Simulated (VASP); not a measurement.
# Ta11HN20 (a cell with a defect) in VASP: single point with PBEsol

Aim: the single point of Ta11HN20 (a cell with a defect) with PBEsol.

Everything below comes from runs of VASP 6.6.1. Logs are shortened: lines on timing, memory, paths and dates and some standing lists are left out, and cuts for length are marked.

## Step 1: The cell of the first run

The cell holds a defect, 32 atoms: a = 5.462 Å, b = 10.924 Å, c = 10.235 Å, α = 90.00°, β = 90.00°, γ = 138.42°.

## Step 2: Single point, PBEsol

The input, INCAR:

```
PREC = Accurate ; ENCUT = 520
EDIFF = 1E-6 ; ISMEAR = -1
SIGMA = 0.01 ; LREAL = Auto
LASPH = T ; NELM = 120
ALGO = Normal ; ISIF = 2
LWAVE = F ; LCHARG = F
GGA = PS ; NBANDS = 133
GGA_COMPAT = F
```

The input, KPOINTS:

```
regular mesh
0
Gamma
  1 1 1
```

The input, POSCAR:

```
Ta11HN20
1.0
    1.9387053243     -5.1062032507      0.0000000000
    3.8774106485     10.2124065013      0.0000000000
    0.0000000000      0.0000000000     10.2351147877
Ta N H
11 20 1
Direct
    0.1874762245      0.3982390579      0.2551681508
    0.8488938275      0.0639838281      0.4410843855
    0.1603350569      0.4272569079      0.5433016696
    0.1467662188      0.4148508346      0.9490918451
    0.8058047825      0.0989966372      0.7468602224
    0.8654061111      0.0605705585      0.0645685897
    0.1959480278      0.8987517967      0.2617403803
    0.1321499375      0.9323638083      0.5539708789
    0.1326302769      0.9323113143      0.9406947683
    0.7936372263      0.6127386012      0.7436437271
    0.8702908677      0.5806603639      0.0798711855
    0.0525967751      0.4801243540      0.3827557651
    0.6870342232      0.1588137874      0.5792558058
    0.2859621904      0.3447193258      0.4240221124
    0.6819163302      0.1525994773      0.9262518239
    0.2475269410      0.3757990844      0.7537164610
    0.3048264356      0.3403170813      0.0703355560
    0.0454525888      0.4779762073      0.1051620880
    0.9441188108      0.0180524736      0.8814468217
    0.7614687314      0.1181672241      0.2448348894
    0.9496044414      0.0251632001      0.6181029348
    0.0388300753      0.9773927334      0.3770700340
    0.6738720812      0.6651428004      0.5870911125
    0.3072733103      0.8547719467      0.4296728503
    0.7126289644      0.6493890793      0.9296543507
    0.2420323463      0.8870635876      0.7507577528
    0.3134349842      0.8479072082      0.0730878374
    0.0343796530      0.9676174877      0.1202031711
    0.9948254970      0.5120798773      0.8159522224
    0.7527177699      0.6175527932      0.2394548366
    0.9860386368      0.5113710574      0.6941752116
    0.9741470418      0.5405037480      0.3677747740
```

Potentials or basis: VASP PAW PBE potentials, release 64 (Ta_pv, N, H).

Command:

```sh
cat potpaw_PBE.64/Ta_pv/POTCAR potpaw_PBE.64/N/POTCAR potpaw_PBE.64/H/POTCAR > POTCAR
mpirun -np 1 vasp_gam > vasp.out
```

OUTCAR:

```text
PREC = Accurate
   ENCUT = 520
   EDIFF = 1E-6
   ISMEAR = -1
   LREAL = Auto
   LASPH = T
   NELM = 120
   ISIF = 2
   GGA = PS

 ion  position               nearest neighbor table
   1  0.187  0.398  0.255-  12 2.01  14 2.02  20 2.03  30 2.06  18 2.17  17 2.24   3 2.98   4 3.16
                            11 3.16   2 3.20   6 3.29
   2  0.849  0.064  0.441-  22 1.97  24 1.97  21 2.03  14 2.04  20 2.24  13 2.29   8 3.02   3 3.10
                             7 3.12   5 3.18   1 3.20   8 3.21
   3  0.160  0.427  0.543-  14 1.92  12 1.97  23 1.98  13 2.02  31 2.33  16 2.36   1 2.98   2 3.10
                            10 3.13   5 3.25
   4  0.147  0.415  0.949-  15 1.96  18 1.98  17 2.00  25 2.08  16 2.20  29 2.23   6 3.14   1 3.16
                            11 3.16   5 3.17  10 3.19  11 3.38
   5  0.806  0.099  0.747-  21 1.99  16 2.01  26 2.04  19 2.06  13 2.10  15 2.18   4 3.17   2 3.18
                             3 3.25   8 3.28   9 3.28   6 3.33
   6  0.865  0.061  0.065-  28 1.90  27 2.00  17 2.03  19 2.05  20 2.16  15 2.35   9 2.96   4 3.14
                             1 3.29   7 3.30   5 3.33   9 3.35
   7  0.196  0.899  0.262-  22 1.99  24 2.00  30 2.06  20 2.06  28 2.11  27 2.23   8 3.06  11 3.08
                             2 3.12   6 3.30   9 3.35
   8  0.132  0.932  0.554-  21 1.99  23 1.99  22 2.04  13 2.04  24 2.11  26 2.26   2 3.02   7 3.06
                            10 3.12   2 3.21   5 3.28
   9  0.133  0.932  0.941-  19 1.94  15 2.00  28 2.03  25 2.05  26 2.20  27 2.24   6 2.96  10 3.16
                            11 3.26   5 3.28   6 3.35   7 3.35
  10  0.794  0.613  0.744-  23 1.97  26 2.00  16 2.01  25 2.06  31 2.08  29 2.18   8 3.12   3 3.13
                             9 3.16   4 3.19  11 3.52
  11  0.870  0.581  0.080-  30 1.91  27 1.95  18 1.96  17 2.08  25 2.15   7 3.08   1 3.16   4 3.16
                             9 3.26   4 3.38  10 3.52
  12  0.053  0.480  0.383-  32 1.03   3 1.97   1 2.01
  13  0.687  0.159  0.579-   3 2.02   8 2.04   5 2.10   2 2.29
  14  0.286  0.345  0.424-   3 1.92   1 2.02   2 2.04
  15  0.682  0.153  0.926-   4 1.96   9 2.00   5 2.18   6 2.35
  16  0.248  0.376  0.754-   5 2.01  10 2.01   4 2.20   3 2.36
  17  0.305  0.340  0.070-   4 2.00   6 2.03  11 2.08   1 2.24
  18  0.045  0.478  0.105-  11 1.96   4 1.98   1 2.17
  19  0.944  0.018  0.881-   9 1.94   6 2.05   5 2.06
  20  0.761  0.118  0.245-   1 2.03   7 2.06   6 2.16   2 2.24
  21  0.950  0.025  0.618-   5 1.99   8 1.99   2 2.03
  22  0.039  0.977  0.377-   2 1.97   7 1.99   8 2.04
  23  0.674  0.665  0.587-  10 1.97   3 1.98   8 1.99
  24  0.307  0.855  0.430-   2 1.97   7 2.00   8 2.11
  25  0.713  0.649  0.930-   9 2.05  10 2.06   4 2.08  11 2.15
  26  0.242  0.887  0.751-  10 2.00   5 2.04   9 2.20   8 2.26
  27  0.313  0.848  0.073-  11 1.95   6 2.00   7 2.23   9 2.24
  28  0.034  0.968  0.120-   6 1.90   9 2.03   7 2.11
  29  0.995  0.512  0.816-  31 1.25  10 2.18   4 2.23
  30  0.753  0.618  0.239-  11 1.91   7 2.06   1 2.06
  31  0.986  0.511  0.694-  29 1.25  10 2.08   3 2.33
  32  0.974  0.541  0.368-  12 1.03

  LATTYP: Found a simple monoclinic cell.
 ALAT       =     5.4618577400
 B/A-ratio  =     1.8739255533
 C/A-ratio  =     1.4170164757
 COS(beta)  =    -0.3500539071

  Lattice vectors:

 A1 = (   1.9387053243,  -5.1062032507,   0.0000000000)
 A2 = (   0.0000000000,   0.0000000000, -10.2351147877)
 A3 = (   5.8161159728,   5.1062032506,   0.0000000000)

Analysis of symmetry for initial positions (statically):
=====================================================================
 Subroutine PRICEL returns:
 Original cell was already a primitive cell.

 Routine SETGRP: Setting up the symmetry group for a
 simple monoclinic supercell.

 Subroutine GETGRP returns: Found  1 space group operations
 (whereof  1 operations were pure point group operations)
 out of a pool of  4 trial point group operations.

The static configuration has the point symmetry C_1 .

Analysis of symmetry for dynamics (positions and initial velocities):
=====================================================================
 Subroutine PRICEL returns:
 Original cell was already a primitive cell.

 Routine SETGRP: Setting up the symmetry group for a
 simple monoclinic supercell.

 Subroutine GETGRP returns: Found  1 space group operations
 (whereof  1 operations were pure point group operations)
 out of a pool of  4 trial point group operations.

The dynamic configuration has the point symmetry C_1 .

 Subroutine INISYM returns: Found  1 space group operations
 (whereof  1 operations are pure point group operations),
 and found     1 'primitive' translations

----------------------------------------------------------------------------------------

                                     Primitive cell

  volume of cell :     405.2869

  direct lattice vectors                    reciprocal lattice vectors
     1.938705324 -5.106203251  0.000000000     0.257904073 -0.097920113  0.000000000
     3.877410649 10.212406501  0.000000000     0.128952037  0.048960057  0.000000000
     0.000000000  0.000000000 10.235114788     0.000000000  0.000000000  0.097702861

  length of vectors
     5.461857740 10.923715480 10.235114788     0.275867467  0.137933734  0.097702861

  position of ions in fractional coordinates (direct lattice)
     0.187476225  0.398239058  0.255168151
     0.848893827  0.063983828  0.441084385
     0.160335057  0.427256908  0.543301670
     0.146766219  0.414850835  0.949091845
     0.805804782  0.098996637  0.746860222
     0.865406111  0.060570558  0.064568590
[... 24 lines left out ...]
     0.986038637  0.511371057  0.694175212
     0.974147042  0.540503748  0.367774774

  ion indices of the primitive-cell ions
   primitive index   ion index
                 1           1
                 2           2
                 3           3
                 4           4
                 5           5
                 6           6
[... 24 lines left out ...]
                31          31
                32          32

----------------------------------------------------------------------------------------

 KPOINTS: regular mesh

Automatic generation of k-mesh.
 Grid dimensions read from file:
 generate k-points for:    1    1    1

 Generating k-lattice:

  Cartesian coordinates                     Fractional coordinates (reciprocal lattice)
     0.257904073 -0.097920113  0.000000000     1.000000000  0.000000000  0.000000000
     0.128952037  0.048960057  0.000000000     0.000000000  1.000000000  0.000000000
     0.000000000  0.000000000  0.097702861     0.000000000  0.000000000  1.000000000

  Length of vectors
     0.275867467  0.137933734  0.097702861

  Shift w.r.t. Gamma in fractional coordinates (k-lattice)
     0.000000000  0.000000000  0.000000000

 Subroutine IBZKPT returns following result:
 ===========================================

 Found      1 irreducible k-points:

 Following reciprocal coordinates:
            Coordinates               Weight
  0.000000  0.000000  0.000000      1.000000
   k-points           NKPTS =      1   k-points in BZ     NKDIM =      1   number of bands    NBANDS=    133
   number of dos      NEDOS =    301   number of ions     NIONS =     32
   total plane-waves  NPLWV = 282240
   dimension x,y,z NGX =    42 NGY =   84 NGZ =   80
   dimension x,y,z NGXF=    84 NGYF=  168 NGZF=  160
   ions per type =              11  20   1
   NGX,Y,Z   is equivalent  to a cutoff of  12.78, 12.78, 12.99 a.u.
   NGXF,Y,Z  is equivalent  to a cutoff of  25.57, 25.57, 25.99 a.u.
 SYSTEM =  unknown system
   PREC   = accura    normal or accurate (medium, high low for compatibility)
   ISTART =      0    job   : 0-new  1-cont  2-samecut
   ICHARG =      2    charge: 1-file 2-atom 10-const
   ISPIN  =      1    spin polarized calculation?
   LNONCOLLINEAR =      F non collinear calculations
   LSORBIT =      F    spin-orbit coupling
   LASPH  =      T    aspherical Exc in radial PAW
   ENCUT  =  520.0 eV  38.22 Ry    6.18 a.u.  10.16 20.31 19.03*2*pi/ulx,y,z
   NELM   =    120;   NELMIN=  2; NELMDL= -5     # of ELM steps
   EDIFF  = 0.1E-05   stopping-criterion for ELM
   LREAL  =      T    real-space projection
   EDIFFG = 0.1E-04   stopping-criterion for IOM
   NSW    =      0    number of steps for IOM
   IBRION =     -1    ionic relax: 0-MD 1-quasi-New 2-CG
   NFREE  =      0    steps in history (QN), initial steepest desc. (CG)
   ISIF   =      2    stress and relaxation
   ISYM   =      2    0-nonsym 1-usesym 2-fastsym
   POTIM  = 0.5000    time-step for ionic-motion
   TEBEG  =    0.0;   TEEND  =   0.0 temperature during run
   PSTRESS=    0.0 pullay stress
   NELECT =     222.0000    total number of electrons
   NUPDOWN=      -1.0000    fix difference up-down
   EMIN   =  10.00;   EMAX   =-10.00  energy-range for DOS
   EFERMI =   0.00;   METHOD = LEGACY
   ISMEAR =    -1;   SIGMA  =   0.01  broadening in eV -4-tet -1-fermi 0-gaus
   EFERMI_NEDOS =   21; number of points for ismear=-14 and -15
   IALGO  =     38    algorithm
   IMIX   =      4    mixing-type and parameters
     AMIX     =   0.40;   BMIX     =  1.00
     AMIX_MAG =   1.60;   BMIX_MAG =  1.00
  volume/ion in A,a.u.               =      12.67        85.47
  Fermi-wavevector in a.u.,A,eV,Ry     =   1.339486  2.531262 24.411894  1.794224
  Thomas-Fermi vector in A             =   2.467874
   LORBIT       =      0    0 simple, 1 ext, 2 COOP (PROOUT), +10 PAW based schemes
   GGA     = PS    functional components
   LHFCALC =     F    Hartree Fock is set to
   AEXX    =    0.0000 exact exchange contribution
   IVDW    =     0    specifies the selected vdW correction
   LEPSILON=     F    determine dielectric tensor
   LRPA    =     F    only Hartree local field effects (RPA)
 non-spin polarized calculation
  energy-cutoff  :      520.00
  volume of cell :      405.29
 maximum number of plane-waves:      5462
 NGX is ok and might be reduce to    42
   NGX = 21   NGY = 41   NGZ = 39

 number of electron     221.9999999 magnetization

 Free energy of the ion-electron system (eV)
  ---------------------------------------------------
  ext. energy  EPLUGINS =         0.00000000
  ---------------------------------------------------
  free energy    TOTEN  =      -343.59635585 eV

  energy without entropy =     -343.59635585  energy(sigma->0) =     -343.59635585

 E-fermi :   3.7578     XC(G=0): -11.1451

 val. band max:        3.4548482783   @ k =   0.0000   0.0000   0.0000
 cond. band min:       4.2085619487   @ k =   0.0000   0.0000   0.0000
 fundamental gap:      0.7537136703
 Fermi energy:         3.7577776758

 k-point     1 :       0.0000    0.0000    0.0000
  band No.  band energies     occupation
      1     -31.4329      2.00000
      2     -31.3479      2.00000
      3     -31.3273      2.00000
      4     -31.3080      2.00000
      5     -31.3047      2.00000
      6     -31.2480      2.00000
[... 115 lines left out ...]
    122       6.6055      0.00000
    123       6.7823      0.00000
 [bands above 123 left out]

------------------------ aborting loop because EDIFF is reached ----------------------------------------

  FORCE on cell =-STRESS in cart. coord.  units (eV):
  Direction    XX          YY          ZZ          XY          YZ          ZX
  --------------------------------------------------------------------------------------
  -------------------------------------------------------------------------------------
  Total       13.4403846      7.1139644      8.0651936      0.3119925     -0.1622912      1.8535977
  in kB       53.1324288     28.1228714     31.8832635      1.2333665     -0.6415685      7.3276285
  external PRESSURE =      37.7128546 kB  Pullay stress =       0.0000000 kB

 VOLUME and BASIS-vectors are now :
 -----------------------------------------------------------------------------
  energy-cutoff  :      520.00
  volume of cell :      405.29
      direct lattice vectors                 reciprocal lattice vectors
     1.938705324 -5.106203251  0.000000000     0.257904073 -0.097920113  0.000000000
     3.877410649 10.212406501  0.000000000     0.128952037  0.048960057  0.000000000
     0.000000000  0.000000000 10.235114788     0.000000000  0.000000000  0.097702861

 POSITION                                       TOTAL-FORCE (eV/Angst)
 -----------------------------------------------------------------------------------
      1.90760      3.10969      2.61168        -0.148486     -0.618136      0.088098
      1.89385     -3.68120      4.51455        -0.717204     -0.142283      0.507264
      1.96749      3.54462      5.56075        -0.183454     -0.282255      0.236621
      1.89308      3.48721      9.71406         0.423707     -0.240950      0.198684
      1.94607     -3.10361      7.64420        -0.374348      1.032291     -0.099800
      1.91262     -3.80037      0.66087        -1.253304      0.113068     -0.164069
[... 24 lines left out ...]
      3.89443      0.18742      7.10496         0.319545     -0.019992     -0.105797
      3.98434      0.54565      3.76422         0.037837     -0.243499      0.011971
 -----------------------------------------------------------------------------------
    total drift:                                0.000292      0.003601      0.002956

  FREE ENERGIE OF THE ION-ELECTRON SYSTEM (eV)
  ---------------------------------------------------
  free  energy   TOTEN  =      -343.5963558495 eV

  energy  without entropy=     -343.5963558495  energy(sigma->0) =     -343.59635585
```

It took 3.6 min on 1 thread of Intel Xeon 8481C, shared host; peak memory 0.58 GiB.

What came out:

- Free energy: -343.5964 eV
- Pressure: 3.8 GPa
- Largest force: 1.359 eV/Å
- Band gap on the k mesh: 0.75 eV

Forces in eV/Å, atoms in the order of the input:
```
Ta  -0.148 -0.618  0.088
Ta  -0.717 -0.142  0.507
Ta  -0.183 -0.282  0.237
Ta   0.424 -0.241  0.199
Ta  -0.374  1.032 -0.100
Ta  -1.253  0.113 -0.164
Ta   0.018 -0.967 -0.019
Ta   0.821 -0.751 -0.592
Ta   0.957 -0.766  0.587
Ta  -0.414 -0.076 -0.107
Ta  -1.182  0.603 -0.120
N    0.177  0.601  0.018
N    0.447  0.462  0.298
N    0.221 -0.253 -0.357
N    0.331  0.441 -0.185
N    0.025 -0.008 -0.343
N    0.338 -0.472  0.168
N    0.648 -0.095  0.007
N   -0.541  0.065  0.670
N   -0.016  0.906 -0.168
N   -0.311 -0.576 -1.125
N    0.232  0.504  0.745
N   -0.207  0.566  0.431
N   -0.523  0.066 -0.169
N   -0.511  0.344  0.093
N   -0.034 -0.444  0.167
N    0.352 -0.426 -0.061
N    0.552 -0.018 -0.529
N    0.330 -0.018 -0.084
N    0.183  0.715  0.002
N    0.320 -0.020 -0.106
H    0.038 -0.243  0.012
```

Caveat: the k points lie up to 1.23 Å⁻¹ apart, too coarse for converged energies, forces and pressures; the standard files for N, O and F lose accuracy on very short bonds; the PAW data sets were made with another functional, which shifts forces and pressure a little; spin-orbit coupling is left out, which moves the levels of the heavy elements.
